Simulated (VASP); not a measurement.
# BaZnPF: molecular dynamics, part 3 of 3

Aim: follow BaZnPF in time and read averages from the run. The start is a cell from a database of measured crystal structures.

VASP 6.6.1; PBE; plane waves and PAW (Ba_sv, Zn, P, F).

So far. Step 2 (Relax the host): The run ended after 5 ionic steps, 0.029 eV below its first step, once forces and stress met EDIFFG = -0.02.

## (3) Molecular dynamics (continued)

OUTCAR, selected parts (step 3):

```text
 Found      1 irreducible k-points:

   k-points           NKPTS =      1   k-points in BZ     NKDIM =      1   number of bands    NBANDS=    160

   dimension x,y,z NGX =    40 NGY =   40 NGZ =   48
   dimension x,y,z NGXF=    80 NGYF=   80 NGZF=   96

   ENCUT  =  340.0 eV  24.99 Ry    5.00 a.u.  12.60 12.60 14.37*2*pi/ulx,y,z

   NELECT =     272.0000    total number of electrons

 E-fermi :   3.7154

 k-point     1 :       0.0000    0.0000    0.0000
  band No.  band energies     occupation
    ...
    132       2.3690      1.99994
    133       2.5412      1.99977
    134       2.8377      1.99775
    135       2.9674      1.99387
    136       3.4357      1.79378
    137       3.9952      0.20606
    138       4.4381      0.00745
    139       4.6667      0.00127
    140       5.0050      0.00009
    141       5.1349      0.00003
    ...

  Total       -8.3346835     -4.0419125    -19.6864558     -0.4220469      4.3597234     -1.3424423
  in kB      -19.9068983     -9.6538687    -47.0199346     -1.0080340     10.4129412     -3.2063441
  external PRESSURE =     -25.5269006 kB  Pullay stress =       0.0000000 kB

  energy-cutoff  :      340.00
  volume of cell :      670.80
      direct lattice vectors                 reciprocal lattice vectors
     8.378843404  0.000000000  0.000000000     0.119348215  0.000000000  0.000000000
     0.000000000  8.378843404  0.000000000     0.000000000  0.119348215  0.000000000
     0.000000000  0.000000000  9.554939695     0.000000000  0.000000000  0.104657908

 POSITION                                       TOTAL-FORCE (eV/Angst)
 -----------------------------------------------------------------------------------
      0.22047      1.99444      6.38468        -0.006664     -0.027114      1.428403
      0.14464      6.08297      6.17905        -0.676265      1.286974      2.563072
      4.25420      2.02601      6.46559         0.406807      1.075819      0.746639
      4.11428      6.26969      6.42282         0.631250     -0.013089      0.076045
      2.09935      8.25449      3.04767         0.500549     -0.012213     -0.129569
      2.02275      3.97388      3.06406         1.067383      0.349499     -0.604869
      6.33675      0.07938      3.37841        -0.010608      0.197374     -0.220851
      6.22693      4.18429      3.08610        -0.135207      0.442627      0.376974
      0.31684      8.32154      9.44142        -2.207153      0.232256      0.492543
      7.73864      4.57831      0.00527         0.655314     -0.685553     -0.284569
      4.13475      0.41313      0.31293         0.435911     -1.568122     -0.357176
      4.08747      4.24401      9.19275         0.388852      0.340548      0.160410
      1.68794      2.22662      0.07395         0.585798     -0.927515      0.232265
      1.86744      6.14270      9.38964         0.335181     -0.829482      0.934241
      6.37723      1.88047      0.40086        -0.727779     -0.339928     -1.002291
      6.41819      6.70877      0.03900        -0.916892      0.020167     -0.130457
      2.30780      8.22685      8.62185         0.782971      1.154038     -1.904865
      1.68161      4.02569      8.33488         1.044681      0.947576     -0.866421
      6.55036      0.16700      8.10943         0.279611     -0.017066      0.659719
      6.21674      4.31946      7.59856        -0.248160      0.087694      1.335944
      8.26278      2.52928      1.45235        -0.410930      0.140437      0.892559
      8.28455      6.67588      1.70559        -0.198868     -0.770524     -0.902751
      4.17630      2.15704      1.65644         0.298223      0.855037      0.344863
      4.10991      6.39145      0.93578         0.590001     -0.405427      0.510429
      0.00067      8.10796      4.95776         0.365489      1.210800     -0.773206
      0.30546      4.42419      4.74440        -0.419117     -2.398503     -1.369666
      4.38567      0.15757      4.97857        -0.169245     -1.020799     -0.506587
      4.28034      4.09457      4.81349        -0.289900     -0.383522      0.086495
      2.16227      1.72886      4.95758         0.289647      0.306758     -0.840347
      2.51351      6.01225      4.39986        -0.344832      1.076102      0.360021
      6.71740      2.41684      5.13233        -1.683598     -0.425217     -1.520643
      6.27535      6.23745      4.64357        -0.206918      0.113731      0.230102
 -----------------------------------------------------------------------------------
    total drift:                                0.005533      0.013363      0.016453

  FREE ENERGIE OF THE ION-ELECTRON SYSTEM (eV)
  ---------------------------------------------------
  free  energy   TOTEN  =      -132.2655232647 eV

  energy  without entropy=     -132.0778664559  energy(sigma->0) =     -132.17169486

[... 3 further parts left out ...]
```

The trajectory, sampled:

```tsv
time (fs)	T (K)	potential (meV/atom)
1.0	304	0.0
21.0	384	14.1
41.0	464	36.9
61.0	544	50.0
81.0	624	69.0
101.0	704	98.2
121.0	784	123.5
141.0	864	155.7
160.0	932	155.0
180.0	991	156.5
200.0	1067	170.9
220.0	1224	153.8
240.0	1280	121.5
260.0	1322	113.2
280.0	1346	130.4
300.0	1465	164.5
```

Mean square displacement at the end: Ba 0.043 Å², Zn 0.22 Å², P 0.21 Å², F 0.17 Å².

Positions (Å) and forces (eV/Å) at 300.0 fs:

```xyz
32
Lattice="8.379 0.000 0.000 0.000 8.379 0.000 0.000 0.000 9.555" Properties=species:S:1:pos:R:3:forces:R:3 pbc="T T T"
Ba    0.220    1.994    6.385   -0.007   -0.027    1.428
Ba    0.145    6.083    6.179   -0.676    1.287    2.563
Ba    4.254    2.026    6.466    0.407    1.076    0.747
Ba    4.114    6.270    6.423    0.631   -0.013    0.076
Ba    2.099    8.254    3.048    0.501   -0.012   -0.130
Ba    2.023    3.974    3.064    1.067    0.349   -0.605
Ba    6.337    0.079    3.378   -0.011    0.197   -0.221
Ba    6.227    4.184    3.086   -0.135    0.443    0.377
Zn    0.317    8.322    9.441   -2.207    0.232    0.493
Zn    7.739    4.578    0.005    0.655   -0.686   -0.285
Zn    4.135    0.413    0.313    0.436   -1.568   -0.357
Zn    4.087    4.244    9.193    0.389    0.341    0.160
Zn    1.688    2.227    0.074    0.586   -0.928    0.232
Zn    1.867    6.143    9.390    0.335   -0.829    0.934
Zn    6.377    1.880    0.401   -0.728   -0.340   -1.002
Zn    6.418    6.709    0.039   -0.917    0.020   -0.130
P     2.308    8.227    8.622    0.783    1.154   -1.905
P     1.682    4.026    8.335    1.045    0.948   -0.866
P     6.550    0.167    8.109    0.280   -0.017    0.660
P     6.217    4.319    7.599   -0.248    0.088    1.336
P     8.263    2.529    1.452   -0.411    0.140    0.893
P     8.285    6.676    1.706   -0.199   -0.771   -0.903
P     4.176    2.157    1.656    0.298    0.855    0.345
P     4.110    6.391    0.936    0.590   -0.405    0.510
F     0.001    8.108    4.958    0.365    1.211   -0.773
F     0.305    4.424    4.744   -0.419   -2.399   -1.370
F     4.386    0.158    4.979   -0.169   -1.021   -0.507
F     4.280    4.095    4.813   -0.290   -0.384    0.086
F     2.162    1.729    4.958    0.290    0.307   -0.840
F     2.514    6.012    4.400   -0.345    1.076    0.360
F     6.717    2.417    5.132   -1.684   -0.425   -1.521
F     6.275    6.237    4.644   -0.207    0.114    0.230
```

Numbers from this step:

```yaml
electronic_cycles: 1225
electrons: 272
mean_temperature_over_the_second_half: 1193 K
mean_potential_energy_over_the_second_half: -4.153 eV/atom
```

The pair distribution g(r) has structure finer than the step of the table below, so its rows give means over 0.25 Å, whole bins alone (the curve runs from 0.0429 to 5.96 Å). Peaks (Å: height): Ba-Ba 4.071: 3.17, 4.329: 4.74; Ba-Zn 3.557: 3.13, 3.814: 2.90, 5.700: 2.10; Ba-P 3.300: 3.75, 3.643: 2.44; Zn-Zn 2.614: 2.85, 2.957: 6.08, 3.300: 3.69, 3.900: 2.00; Zn-P 2.443: 7.72, 2.957: 2.00, 5.100: 2.36.

Second half of the stage. Pair distribution g(r) against r; means over each step:

```tsv
r (Å)	Ba-Ba	Ba-Zn	Ba-P	Zn-Zn	Zn-P	P-P
1.75	0	0	0	0	0	0
2.00	0	0	0	0	0.240	0
2.25	0	0	0	0.0194	4.41	0
2.50	0	0	0	1.70	6.93	0
2.75	0	0	0.146	2.60	2.53	0
3.00	0	0.126	1.79	4.75	1.34	0.0108
3.25	0	0.262	3.31	2.65	0.666	0.172
3.50	0	2.07	1.99	1.37	0.165	0.222
3.75	0.371	2.56	1.74	0.776	0.0245	1.32
4.00	2.56	1.91	0.502	1.37	0.149	3.12
4.25	4.03	0.484	0.326	1.20	0.660	4.66
4.50	3.58	0.0992	0.471	1.12	1.74	1.90
4.75	0.789	0.116	0.570	0.395	1.81	0.569
5.00	0.162	0.367	0.453	0.267	2.12	0.225
5.25	0.0185	1.07	0.231	0.168	1.66	0.255
5.50	0.364	1.97	0.230	0.613	0.571	0.594
5.75	0.942	1.83	0.380	0.937	0.297	0.678
```

Beyond half the shortest lattice vector, 4.2 Å, g(r) counts periodic images.

From every step, with the plain mean of all displacements taken off; figures from the saved frames alone differ a little. The mean square displacement by time:

```tsv
time (fs)	Ba (Å²)	Zn (Å²)	P (Å²)	F (Å²)
20	0.0017	0.00427	0.0132	0.0176
40	0.00887	0.0196	0.0586	0.0416
60	0.0251	0.0471	0.116	0.0389
80	0.0496	0.0887	0.141	0.0397
100	0.0773	0.145	0.124	0.0619
120	0.104	0.191	0.108	0.109
140	0.128	0.201	0.140	0.156
160	0.147	0.184	0.181	0.195
180	0.151	0.166	0.208	0.230
200	0.136	0.161	0.209	0.235
220	0.110	0.178	0.170	0.174
240	0.0799	0.200	0.136	0.105
260	0.0558	0.208	0.167	0.0699
280	0.0453	0.212	0.211	0.0939
```

## (4) Results

```yaml
stage_1_rescale_300_to_1500_k: mean temperature over the second half 1193 K
```

**Reading.** Over the second half of the last stage the temperature averages 1193 K, against a target of 1500 K at its end. The stage lasts 299 fs, and over its second half the mean square displacements average 0.10 Å² for Ba, 0.19 Å² for Zn, 0.18 Å² for P and 0.16 Å² for F. In the last stage all atoms vibrate about fixed places. The run is short and the cell small, so averages carry sampling noise and a crystal can overheat past its melting point. The last stage changes its temperature on the way, so its averages belong to no one temperature. Pair distances beyond half the cell's width count periodic images.

Measured cost of the runs behind these results (VASP, PBE, BaZnPF), all on 4 MPI ranks of AMD EPYC 7R13 (Zen 3), shared host:

| run | atoms | k-mesh | cutoff | wall time |
| --- | --- | --- | --- | --- |
| cell relaxation | 8 | 5×5×2 | 520 eV | 3.3 min |
| dynamics of 300 steps | 32 | 1×1×1 | 340 eV | 51 min |

[Lines on the potential files, build, host, timing and source positions are cut from VASP's logs without a mark.]

[Logs are printed without paths, hosts, clocks, repeated set-up lines and the standing remarks that a program may print on its own settings, such as how far it seeks lower states.]

[Hosts, paths, dates, database ids (printed as entryN), source tags and the programs' standing remarks are cut or masked in the printed files.]

[Runs that stopped without an error message from VASP are left out.]
